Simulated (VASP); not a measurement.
# LiIn (Fd-3m) in VASP: relaxation of cell and atoms with r2SCAN

Aim: the relaxation of cell and atoms of LiIn with r2SCAN.

All numbers are computed with VASP 6.6.1; they aren't measurements. Logs are shortened: lines on timing, memory, paths and dates and some standing lists are left out, and cuts for length are marked.

### Step 1. The cell of the first run

It takes space group Fd-3m (No. 227, cubic). Conventional cell: a = 6.786 Å, b = 6.786 Å, c = 6.786 Å, α = 90.00°, β = 90.00°, γ = 90.00°. Li (site symmetry -43m) has 4 Li at 2.94 Å and 10 In at 2.94 to 3.39 Å within 3.9 Å. Within 3.9 Å of In (site symmetry -43m) lie 10 Li at 2.94 to 3.39 Å and 4 In at 2.94 Å.

### Step 2. Relaxation of cell and atoms, r2SCAN

Contents of POSCAR:

```
LiIn
1.0
    0.0000000000      3.3930000000      3.3930000000
    3.3930000000      0.0000000000      3.3930000000
    3.3930000000      3.3930000000      0.0000000000
Li In
2 2
Direct
    0.5000000000      0.5000000000      0.5000000000
    0.7500000000      0.7500000000      0.7500000000
    0.0000000000      0.0000000000      0.0000000000
    0.2500000000      0.2500000000      0.2500000000
```

Contents of INCAR.step1:

```
PREC     = Accurate       # precision mode
ENCUT    = 600            # plane-wave cutoff, eV
ISMEAR   = -1             # smearing method
SIGMA    = 0.1            # smearing width, eV
LREAL    = False          # projectors in reciprocal space
LASPH    = True           # aspherical terms in the spheres
NELM     = 100            # most SCF steps
GGA      = PE             # functional
ALGO     = Normal         # electronic algorithm
EDIFF    = 1E-4           # SCF threshold, eV
LWAVE    = True           # write WAVECAR
LCHARG   = False          # write CHGCAR
```

Contents of INCAR.step2:

```
PREC     = Accurate       # precision mode
ENCUT    = 600            # plane-wave cutoff, eV
EDIFF    = 1E-6           # SCF threshold, eV
ISMEAR   = -1             # smearing method
SIGMA    = 0.1            # smearing width, eV
LREAL    = False          # projectors in reciprocal space
LASPH    = True           # aspherical terms in the spheres
NELM     = 100            # most SCF steps
ALGO     = Normal         # electronic algorithm
ISIF     = 3              # what is computed and relaxed
LWAVE    = False          # write WAVECAR
LCHARG   = False          # write CHGCAR
METAGGA  = R2SCAN         # meta-GGA
LMIXTAU  = True         
IBRION   = 2              # ionic algorithm
NSW      = 80             # ionic steps
EDIFFG   = -0.01          # ionic threshold
ISTART   = 1
```

Contents of KPOINTS:

```
Automatic mesh
0
Gamma
  8 8 8
```

Potentials or basis: VASP PAW PBE potentials, release 64 (Li_sv, In_d).

Command:

```
$ cat potpaw_PBE.64/Li_sv/POTCAR potpaw_PBE.64/In_d/POTCAR > POTCAR
$ cp INCAR.step1 INCAR
$ mpirun -np 1 vasp_std > vasp.out
$ cp INCAR.step2 INCAR
$ mpirun -np 1 vasp_std > vasp.out
```

OUTCAR:

```text
PREC = Accurate
   ENCUT = 600
   EDIFF = 1E-6
   ISMEAR = -1
   LREAL = False
   LASPH = True
   NELM = 100
   ISIF = 3
   METAGGA = R2SCAN
   IBRION = 2
   NSW = 80
   EDIFFG = -0.01
   ISTART = 1

 ion  position               nearest neighbor table
   1  0.500  0.500  0.500-   4 2.94   4 2.94   4 2.94   4 2.94
   2  0.750  0.750  0.750-   3 2.94   3 2.94   3 2.94   3 2.94
   3  0.000  0.000  0.000-   2 2.94   2 2.94   2 2.94   2 2.94   4 2.94   4 2.94   4 2.94   4 2.94

   4  0.250  0.250  0.250-   3 2.94   3 2.94   3 2.94   1 2.94   3 2.94   1 2.94   1 2.94   1 2.94

  LATTYP: Found a face centered cubic cell.
 ALAT       =     6.7860000000

  Lattice vectors:

 A1 = (   0.0000000000,   3.3930000000,   3.3930000000)
 A2 = (   3.3930000000,   0.0000000000,   3.3930000000)
 A3 = (   3.3930000000,   3.3930000000,   0.0000000000)

Analysis of symmetry for initial positions (statically):
=====================================================================
 Subroutine PRICEL returns:
 Original cell was already a primitive cell.

 Routine SETGRP: Setting up the symmetry group for a
 face centered cubic supercell.

 Subroutine GETGRP returns: Found 48 space group operations
 (whereof 24 operations were pure point group operations)
 out of a pool of 48 trial point group operations.

The static configuration has the point symmetry T_d .
 The point group associated with its full space group is O_h .

Analysis of symmetry for dynamics (positions and initial velocities):
=====================================================================
 Subroutine PRICEL returns:
 Original cell was already a primitive cell.

 Routine SETGRP: Setting up the symmetry group for a
 face centered cubic supercell.

 Subroutine GETGRP returns: Found 48 space group operations
 (whereof 24 operations were pure point group operations)
 out of a pool of 48 trial point group operations.

The dynamic configuration has the point symmetry T_d .
 The point group associated with its full space group is O_h .

 Subroutine INISYM returns: Found 48 space group operations
 (whereof 24 operations are pure point group operations),
 and found     1 'primitive' translations

----------------------------------------------------------------------------------------

                                     Primitive cell

  volume of cell :      78.1235
[... 99 lines left out ...]
   ISIF   =      3    stress and relaxation
   ISYM   =      2    0-nonsym 1-usesym 2-fastsym
   POTIM  = 0.5000    time-step for ionic-motion
   TEBEG  =    0.0;   TEEND  =   0.0 temperature during run
   PSTRESS=    0.0 pullay stress
   NELECT =      32.0000    total number of electrons
   NUPDOWN=      -1.0000    fix difference up-down
   EMIN   =  10.00;   EMAX   =-10.00  energy-range for DOS
   EFERMI =   0.00;   METHOD = LEGACY
   ISMEAR =    -1;   SIGMA  =   0.10  broadening in eV -4-tet -1-fermi 0-gaus
   EFERMI_NEDOS =   21; number of points for ismear=-14 and -15
   IALGO  =     38    algorithm
   IMIX   =      4    mixing-type and parameters
     AMIX     =   0.40;   BMIX     =  1.00
     AMIX_MAG =   1.60;   BMIX_MAG =  1.00
  volume/ion in A,a.u.               =      19.53       131.80
  Fermi-wavevector in a.u.,A,eV,Ry     =   1.215806  2.297540 20.111919  1.478184
  Thomas-Fermi vector in A             =   2.351181
   LORBIT       =      0    0 simple, 1 ext, 2 COOP (PROOUT), +10 PAW based schemes
   METAGGA = R2SCAN    functional components
   LHFCALC =     F    Hartree Fock is set to
   AEXX    =    0.0000 exact exchange contribution
   IVDW    =     0    specifies the selected vdW correction
   LEPSILON=     F    determine dielectric tensor
   LRPA    =     F    only Hartree local field effects (RPA)
 conjugate gradient relaxation of ions
 non-spin polarized calculation
  energy-cutoff  :      600.00
  volume of cell :       78.12
 maximum number of plane-waves:      2646
 NGX is ok and might be reduce to    40
   NGX = 19   NGY = 19   NGZ = 19

--------------------------------------- Ionic step        1  -------------------------------------------

 number of electron      32.0000001 magnetization

 Free energy of the ion-electron system (eV)
  ---------------------------------------------------
  ext. energy  EPLUGINS =         0.00000000
  ---------------------------------------------------
  free energy    TOTEN  =       -51.40709264 eV

  energy without entropy =      -51.38330436  energy(sigma->0) =      -51.39519850

------------------------ aborting loop because EDIFF is reached ----------------------------------------

  FORCE on cell =-STRESS in cart. coord.  units (eV):
  Direction    XX          YY          ZZ          XY          YZ          ZX
  --------------------------------------------------------------------------------------
  -------------------------------------------------------------------------------------
  Total        0.2958529      0.2958529      0.2958529     -0.0000000      0.0000000     -0.0000000
  in kB        6.0674319      6.0674319      6.0674319     -0.0000000      0.0000000     -0.0000000
  external PRESSURE =       6.0674319 kB  Pullay stress =       0.0000000 kB
[... 63 lines left out ...]
--------------------------------------- Ionic step        3  -------------------------------------------

 number of electron      32.0000001 magnetization

 Free energy of the ion-electron system (eV)
  ---------------------------------------------------
  ext. energy  EPLUGINS =         0.00000000
  ---------------------------------------------------
  free energy    TOTEN  =       -51.40920845 eV

  energy without entropy =      -51.38449713  energy(sigma->0) =      -51.39685279

 E-fermi :   6.4702     XC(G=0): -10.1393

 val. band max:        6.3937523457   @ k =   0.1250   0.0000   0.0000
 cond. band min:       6.4977296381   @ k =   0.5000   0.5000   0.0000
 fundamental gap:      0.1039772924
 Fermi energy:         6.4701745707

 k-point     1 :       0.0000    0.0000    0.0000
  band No.  band energies     occupation
      1     -43.0536      2.00000
      2     -43.0373      2.00000
      3      -9.4313      2.00000
      4      -9.4313      2.00000
      5      -9.4313      2.00000
      6      -9.3816      2.00000
[... 541 lines left out ...]
     19      10.1175      0.00000
     20      10.7919      0.00000

 [... further k-points ...]

------------------------ aborting loop because EDIFF is reached ----------------------------------------

  FORCE on cell =-STRESS in cart. coord.  units (eV):
  Direction    XX          YY          ZZ          XY          YZ          ZX
  --------------------------------------------------------------------------------------
  -------------------------------------------------------------------------------------
  Total       -0.0278800     -0.0278800     -0.0278800     -0.0000000     -0.0000000     -0.0000000
  in kB       -0.5620555     -0.5620555     -0.5620555     -0.0000000     -0.0000000     -0.0000000
  external PRESSURE =      -0.5620555 kB  Pullay stress =       0.0000000 kB
[... 19 lines left out ...]
  FREE ENERGIE OF THE ION-ELECTRON SYSTEM (eV)
  ---------------------------------------------------
  free  energy   TOTEN  =       -51.4092084518 eV

  energy  without entropy=      -51.3844971292  energy(sigma->0) =      -51.39685279

 reached required accuracy - stopping structural energy minimisation
```

OUTCAR.step1:

```text
PREC = Accurate
   ENCUT = 600
   ISMEAR = -1
   LREAL = False
   LASPH = True
   NELM = 100
[... 782 lines left out ...]
      5.08950      5.08950      5.08950        -0.000000     -0.000000     -0.000000
      0.00000      0.00000      0.00000        -0.000000     -0.000000      0.000000
      1.69650      1.69650      1.69650         0.000000      0.000000      0.000000
 -----------------------------------------------------------------------------------
    total drift:                               -0.000000      0.000000      0.000000

  FREE ENERGIE OF THE ION-ELECTRON SYSTEM (eV)
  ---------------------------------------------------
  free  energy   TOTEN  =       -10.0044938325 eV

  energy  without entropy=       -9.9746552943  energy(sigma->0) =       -9.98957456
```

Wall time 9.4 min (1 thread of Intel Xeon 6975P-C (Granite Rapids), shared host); peak memory 0.3 GiB.

What came out:

| Property | Result |
| --- | --- |
| Free energy | -51.4092 eV |
| Relaxed volume | 19.87 Å³/atom |
| Relaxed cell | a = 4.826 Å, b = 4.826 Å, c = 4.826 Å, α = 60.00°, β = 60.00°, γ = 60.00° |
| Space group after relaxing (to 0.1 Å) | Fd-3m (No. 227) |
| Energy gained by relaxing | 0.5 meV/atom |
| Ionic steps | 3 |
| Pressure after relaxing | -0.1 GPa |
| Band gap on the k mesh | zero (bands 16 and 17 overlap by 0.52 eV) |

The path:
```tsv
step	energy change (eV)	largest force (eV/Å)	pressure (GPa)	volume (Å³)
1	0.0000	0.0000	0.61	78.12
2	-0.0020	0.0000	0.18	78.96
3	-0.0021	0.0000	-0.06	79.47
```

Final structure:
```
Li In
1.0
     0.00000    3.41244    3.41244
     3.41244    0.00000    3.41244
     3.41244    3.41244    0.00000
Li In
2 2
Direct
  0.50000 0.50000 0.50000
  0.75000 0.75000 0.75000
  0.00000 0.00000 0.00000
  0.25000 0.25000 0.25000
```

Caveat: the cutoff is under 1.25 times the usual one of these potentials, so pressure, stress and relaxed cells hold a basis-set (Pulay) error; the PAW data sets were made with another functional, which shifts forces and pressure a little; spin-orbit coupling is left out, which moves the levels of the heavy elements. Zero-point motion and thermal expansion aren't in these numbers.

The gap in the log of VASP goes by the Fermi energy; the results here count the filled bands.